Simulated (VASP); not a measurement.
# TiBr3 (R-3) in VASP: single point with PBE

Aim: the single point of TiBr3 with PBE.

All numbers are computed with VASP 6.6.1; they aren't measurements. Logs are shortened: lines on timing, memory, paths and dates and some standing lists are left out, and cuts for length are marked.

### Step 1. The crystal as given

Symmetry: R-3, No. 148, trigonal system. Conventional cell: a = 6.478 Å, b = 6.478 Å, c = 18.632 Å, α = 90.00°, β = 90.00°, γ = 120.00°. Ti (site symmetry 3) is surrounded by 6 Br at 2.58 Å. Br (site symmetry 1) is surrounded by 2 Ti at 2.58 Å.

### Step 2. Single point, PBE, collinear spin, typed start

INCAR

```
PREC = Accurate
ENCUT = 520
EDIFF = 1E-6
ISMEAR = 0
SIGMA = 0.1
LREAL = F
LASPH = T
NELM = 150
ALGO = Fast
ISIF = 2
LWAVE = F
LCHARG = T
ISPIN = 2
MAGMOM = 1 1 0 0 0 0 0 0
LORBIT = 11
LMAXMIX = 4
GGA = PE
LELF = T
LVHAR = T
NBANDS = 47
```

KPOINTS

```
regular mesh
0
Gamma
  3 3 3
```

POSCAR

```
TiBr3
1.0
    3.2390020000      1.8700390000      6.2106700000
   -3.2390020000      1.8700390000      6.2106700000
    0.0000000000     -3.7400770000      6.2106700000
Ti Br
2 6
Direct
    0.6664000000      0.6664000000      0.6664000000
    0.3336000000      0.3336000000      0.3336000000
    0.9209000000      0.5721000000      0.2679000000
    0.5721000000      0.2679000000      0.9209000000
    0.2679000000      0.9209000000      0.5721000000
    0.0791000000      0.4279000000      0.7321000000
    0.4279000000      0.7321000000      0.0791000000
    0.7321000000      0.0791000000      0.4279000000
```

Potentials or basis: VASP PAW PBE potentials, release 64 (Ti_sv, Br).

Started as:

```console
$ cat potpaw_PBE.64/Ti_sv/POTCAR potpaw_PBE.64/Br/POTCAR > POTCAR
$ mpirun -np 1 vasp_std > vasp.out
```

OUTCAR:

```text
PREC = Accurate
   ENCUT = 520
   EDIFF = 1E-6
   ISMEAR = 0
   LREAL = F
   LASPH = T
   NELM = 150
   ISIF = 2
   ISPIN = 2
   LORBIT = 11
   GGA = PE

 ion  position               nearest neighbor table
   1  0.666  0.666  0.666-   3 2.58   5 2.58   4 2.58   7 2.58   6 2.58   8 2.58
   2  0.334  0.334  0.334-   6 2.58   8 2.58   7 2.58   4 2.58   3 2.58   5 2.58
   3  0.921  0.572  0.268-   1 2.58   2 2.58
   4  0.572  0.268  0.921-   1 2.58   2 2.58
   5  0.268  0.921  0.572-   1 2.58   2 2.58
   6  0.079  0.428  0.732-   2 2.58   1 2.58
   7  0.428  0.732  0.079-   2 2.58   1 2.58
   8  0.732  0.079  0.428-   2 2.58   1 2.58

  LATTYP: Found a trigonal (rhomboedric) cell.
 ALAT       =     7.2498690793
 COS(alpha) =     0.6007985478

  Lattice vectors:

 A1 = (   3.2390020000,   1.8700390000,   6.2106700000)
 A2 = (  -3.2390020000,   1.8700390000,   6.2106700000)
 A3 = (   0.0000000000,  -3.7400770000,   6.2106700000)

Analysis of symmetry for initial positions (statically):
=====================================================================
 Subroutine PRICEL returns:
 Original cell was already a primitive cell.

 Routine SETGRP: Setting up the symmetry group for a
 trigonal (rhombohedral) supercell.

 Subroutine GETGRP returns: Found  6 space group operations
 (whereof  6 operations were pure point group operations)
 out of a pool of 12 trial point group operations.

The static configuration has the point symmetry S_6 .

Analysis of symmetry for dynamics (positions and initial velocities):
=====================================================================
 Subroutine PRICEL returns:
 Original cell was already a primitive cell.

 Routine SETGRP: Setting up the symmetry group for a
 trigonal (rhombohedral) supercell.

 Subroutine GETGRP returns: Found  6 space group operations
 (whereof  6 operations were pure point group operations)
 out of a pool of 12 trial point group operations.

The dynamic configuration has the point symmetry S_6 .

Analysis of structural, dynamic, and magnetic symmetry:
=====================================================================
 Subroutine PRICEL returns:
 Original cell was already a primitive cell.

 Routine SETGRP: Setting up the symmetry group for a
 trigonal (rhombohedral) supercell.

 Subroutine GETGRP returns: Found  6 space group operations
 (whereof  6 operations were pure point group operations)
 out of a pool of 12 trial point group operations.

The overall configuration has the point symmetry S_6 .

 Subroutine INISYM returns: Found  6 space group operations
 (whereof  6 operations are pure point group operations),
 and found     1 'primitive' translations

----------------------------------------------------------------------------------------

                                     Primitive cell

  volume of cell :     225.7104

  direct lattice vectors                    reciprocal lattice vectors
     3.239002000  1.870039000  6.210670000     0.154368537  0.089124717  0.053671070
    -3.239002000  1.870039000  6.210670000    -0.154368537  0.089124717  0.053671070
     0.000000000 -3.740077000  6.210670000     0.000000000 -0.178249434  0.053671084

  length of vectors
     7.249869079  7.249869079  7.249868814     0.186154356  0.186154356  0.186154360

  position of ions in fractional coordinates (direct lattice)
     0.666400000  0.666400000  0.666400000
     0.333600000  0.333600000  0.333600000
     0.920900000  0.572100000  0.267900000
     0.572100000  0.267900000  0.920900000
     0.267900000  0.920900000  0.572100000
     0.079100000  0.427900000  0.732100000
     0.427900000  0.732100000  0.079100000
     0.732100000  0.079100000  0.427900000

  ion indices of the primitive-cell ions
   primitive index   ion index
                 1           1
                 2           2
                 3           3
                 4           4
                 5           5
[... 39 lines left out ...]
   number of dos      NEDOS =    301   number of ions     NIONS =      8
   total plane-waves  NPLWV = 157464
   dimension x,y,z NGX =    54 NGY =   54 NGZ =   54
   dimension x,y,z NGXF=   108 NGYF=  108 NGZF=  108
   ions per type =               2   6
   NGX,Y,Z   is equivalent  to a cutoff of  12.38, 12.38, 12.38 a.u.
   NGXF,Y,Z  is equivalent  to a cutoff of  24.77, 24.77, 24.77 a.u.
 SYSTEM =  unknown system
   PREC   = accura    normal or accurate (medium, high low for compatibility)
   ISTART =      0    job   : 0-new  1-cont  2-samecut
   ICHARG =      2    charge: 1-file 2-atom 10-const
   ISPIN  =      2    spin polarized calculation?
   LNONCOLLINEAR =      F non collinear calculations
   LSORBIT =      F    spin-orbit coupling
   LASPH  =      T    aspherical Exc in radial PAW
   ENCUT  =  520.0 eV  38.22 Ry    6.18 a.u.  13.48 13.48 13.48*2*pi/ulx,y,z
   NELM   =    150;   NELMIN=  2; NELMDL= -5     # of ELM steps
   EDIFF  = 0.1E-05   stopping-criterion for ELM
   LREAL  =      F    real-space projection
   EDIFFG = 0.1E-04   stopping-criterion for IOM
   NSW    =      0    number of steps for IOM
   IBRION =     -1    ionic relax: 0-MD 1-quasi-New 2-CG
   NFREE  =      0    steps in history (QN), initial steepest desc. (CG)
   ISIF   =      2    stress and relaxation
   ISYM   =      2    0-nonsym 1-usesym 2-fastsym
   POTIM  = 0.5000    time-step for ionic-motion
   TEBEG  =    0.0;   TEEND  =   0.0 temperature during run
   PSTRESS=    0.0 pullay stress
   NELECT =      66.0000    total number of electrons
   NUPDOWN=      -1.0000    fix difference up-down
   EMIN   =  10.00;   EMAX   =-10.00  energy-range for DOS
   EFERMI =   0.00;   METHOD = LEGACY
   ISMEAR =     0;   SIGMA  =   0.10  broadening in eV -4-tet -1-fermi 0-gaus
   EFERMI_NEDOS =   21; number of points for ismear=-14 and -15
   IALGO  =     68    algorithm
   IMIX   =      4    mixing-type and parameters
     AMIX     =   0.40;   BMIX     =  1.00
     AMIX_MAG =   1.60;   BMIX_MAG =  1.00
  volume/ion in A,a.u.               =      28.21       190.40
  Fermi-wavevector in a.u.,A,eV,Ry     =   1.086607  2.053389 16.064586  1.180714
  Thomas-Fermi vector in A             =   2.222747
   LORBIT       =     11    0 simple, 1 ext, 2 COOP (PROOUT), +10 PAW based schemes
   GGA     = PE    functional components
   LHFCALC =     F    Hartree Fock is set to
   AEXX    =    0.0000 exact exchange contribution
   IVDW    =     0    specifies the selected vdW correction
   LEPSILON=     F    determine dielectric tensor
   LRPA    =     F    only Hartree local field effects (RPA)
 spin polarized calculation
 RMM-DIIS sequential band-by-band and
 Gauss-broadening in eV      SIGMA  =   0.10
  energy-cutoff  :      520.00
  volume of cell :      225.71
 maximum number of plane-waves:      6094
 NGX is ok and might be reduce to    54
   NGX = 27   NGY = 27   NGZ = 27

 number of electron      66.0000002 magnetization       2.0000001

 Free energy of the ion-electron system (eV)
  ---------------------------------------------------
  ext. energy  EPLUGINS =         0.00000000
  ---------------------------------------------------
  free energy    TOTEN  =       -35.25814602 eV

  energy without entropy =      -35.22463334  energy(sigma->0) =      -35.24138968

 E-fermi :   2.8081     XC(G=0):  -8.6074

 val. band max:        2.8031888285   @ k =   0.0000   0.0000   0.0000
 cond. band min:       2.8104790306   @ k =   0.3333   0.3333   0.3333
 fundamental gap:      0.0072902021
 Fermi energy:         2.8080860440

 spin component 1

 k-point     1 :       0.0000    0.0000    0.0000
  band No.  band energies     occupation
      1     -55.6500      1.00000
      2     -55.6474      1.00000
      3     -31.9402      1.00000
      4     -31.9402      1.00000
      5     -31.9167      1.00000
      6     -31.9167      1.00000
[... 277 lines left out ...]
     44       9.0263      0.00000
     45       9.1393      0.00000
 Fermi energy:         2.8080860440

 spin component 2

 k-point     1 :       0.0000    0.0000    0.0000
  band No.  band energies     occupation
      1     -54.7722      1.00000
      2     -54.7695      1.00000
      3     -31.1285      1.00000
      4     -31.1285      1.00000
      5     -31.1035      1.00000
      6     -31.1035      1.00000
[... 277 lines left out ...]
     44       9.2021      0.00000
     45       9.3255      0.00000
 [bands above 45 left out]

------------------------ aborting loop because EDIFF is reached ----------------------------------------

  FORCE on cell =-STRESS in cart. coord.  units (eV):
  Direction    XX          YY          ZZ          XY          YZ          ZX
  --------------------------------------------------------------------------------------
  -------------------------------------------------------------------------------------
  Total        0.4863629      0.4863629      1.9917495     -0.0000000      0.0000001      0.0000000
  in kB        3.4523876      3.4523875     14.1381892     -0.0000000      0.0000008      0.0000000
  external PRESSURE =       7.0143214 kB  Pullay stress =       0.0000000 kB

 VOLUME and BASIS-vectors are now :
 -----------------------------------------------------------------------------
  energy-cutoff  :      520.00
  volume of cell :      225.71
      direct lattice vectors                 reciprocal lattice vectors
     3.239002000  1.870039000  6.210670000     0.154368537  0.089124717  0.053671070
    -3.239002000  1.870039000  6.210670000    -0.154368537  0.089124717  0.053671070
     0.000000000 -3.740077000  6.210670000     0.000000000 -0.178249434  0.053671084

 POSITION                                       TOTAL-FORCE (eV/Angst)
 -----------------------------------------------------------------------------------
      0.00000      0.00000     12.41637         0.000000      0.000000      0.008816
      0.00000      0.00000      6.21564         0.000000     -0.000000     -0.008816
      1.12976      1.79000     10.93637         0.005467     -0.007628     -0.003722
      0.98530     -1.87340     10.93637        -0.009340     -0.000920     -0.003722
     -2.11507      0.08340     10.93637         0.003873      0.008548     -0.003722
     -1.12976     -1.79000      7.69564        -0.005467      0.007628      0.003722
     -0.98530      1.87341      7.69564         0.009340      0.000920      0.003722
      2.11507     -0.08340      7.69564        -0.003873     -0.008548      0.003722
 -----------------------------------------------------------------------------------
    total drift:                                0.000000      0.000000     -0.000000

  FREE ENERGIE OF THE ION-ELECTRON SYSTEM (eV)
  ---------------------------------------------------
  free  energy   TOTEN  =       -35.2581460204 eV

  energy  without entropy=      -35.2246333413  energy(sigma->0) =      -35.24138968

 total charge

# of ion       s       p       d       tot
------------------------------------------
    1        2.153   6.114   1.810  10.076
    2        2.153   6.114   1.810  10.076
    3        1.615   3.251   0.020   4.886
    4        1.615   3.251   0.020   4.886
    5        1.615   3.251   0.020   4.886
    6        1.615   3.251   0.020   4.886
    7        1.615   3.251   0.020   4.886
    8        1.615   3.251   0.020   4.886
--------------------------------------------------
tot         13.994  31.734   3.742  49.470

 magnetization (x)

# of ion       s       p       d       tot
------------------------------------------
    1        0.010   0.009   0.851   0.869
    2        0.010   0.009   0.851   0.869
    3       -0.001  -0.020   0.005  -0.016
    4       -0.001  -0.020   0.005  -0.016
    5       -0.001  -0.020   0.005  -0.016
    6       -0.001  -0.020   0.005  -0.016
    7       -0.001  -0.020   0.005  -0.016
    8       -0.001  -0.020   0.005  -0.016
--------------------------------------------------
tot          0.016  -0.106   1.732   1.642
```

Wall time 9 min (1 thread of AMD EPYC 7R13 (Zen 3), shared host); peak memory 0.51 GiB.

Results:

```yaml
Free_energy: -35.2581 eV
Pressure: 0.7 GPa
Largest_force: 0.010 eV/Å
Band_gap_on_the_k_mesh: none (metal or under the smearing width)
Net_moment: 2.00 μB per cell
Site_moments: Ti +0.87; Br -0.02 μB
Valence_electrons_inside_the_program's_atomic_spheres: Ti 10.08; Br 4.89
```

Forces in eV/Å, atoms in the order of the input:
```
Ti   0.000  0.000  0.009
Ti   0.000  0.000 -0.009
Br   0.005 -0.008 -0.004
Br  -0.009 -0.001 -0.004
Br   0.004  0.009 -0.004
Br  -0.005  0.008  0.004
Br   0.009  0.001  0.004
Br  -0.004 -0.009  0.004
```

Stress tensor (GPa, compression positive):
```
0.35 0.00 0.00
0.00 0.35 0.00
0.00 0.00 1.41
```

Levels at points of the mesh, in eV from the Fermi level:
Spin up:
| k point | band 32 | band 33 | band 34 | band 35 | band 36 | band 37 |
| --- | --- | --- | --- | --- | --- | --- |
| (0.00, 0.00, 0.00) | -2.02 | -0.03 | -0.02 | 0.00 | 0.00 | 0.27 |
Spin down:
| k point | band 30 | band 31 | band 32 | band 33 | band 34 | band 35 |
| --- | --- | --- | --- | --- | --- | --- |
| (0.00, 0.00, 0.00) | -2.04 | -2.03 | -2.03 | 0.86 | 0.86 | 1.07 |

Caveat: the k mesh is coarse (spacing up to 0.39 Å⁻¹), so the values aren't converged; semilocal functionals often make such compounds metallic where correlation or magnetic order opens a gap, which also shifts bond lengths.
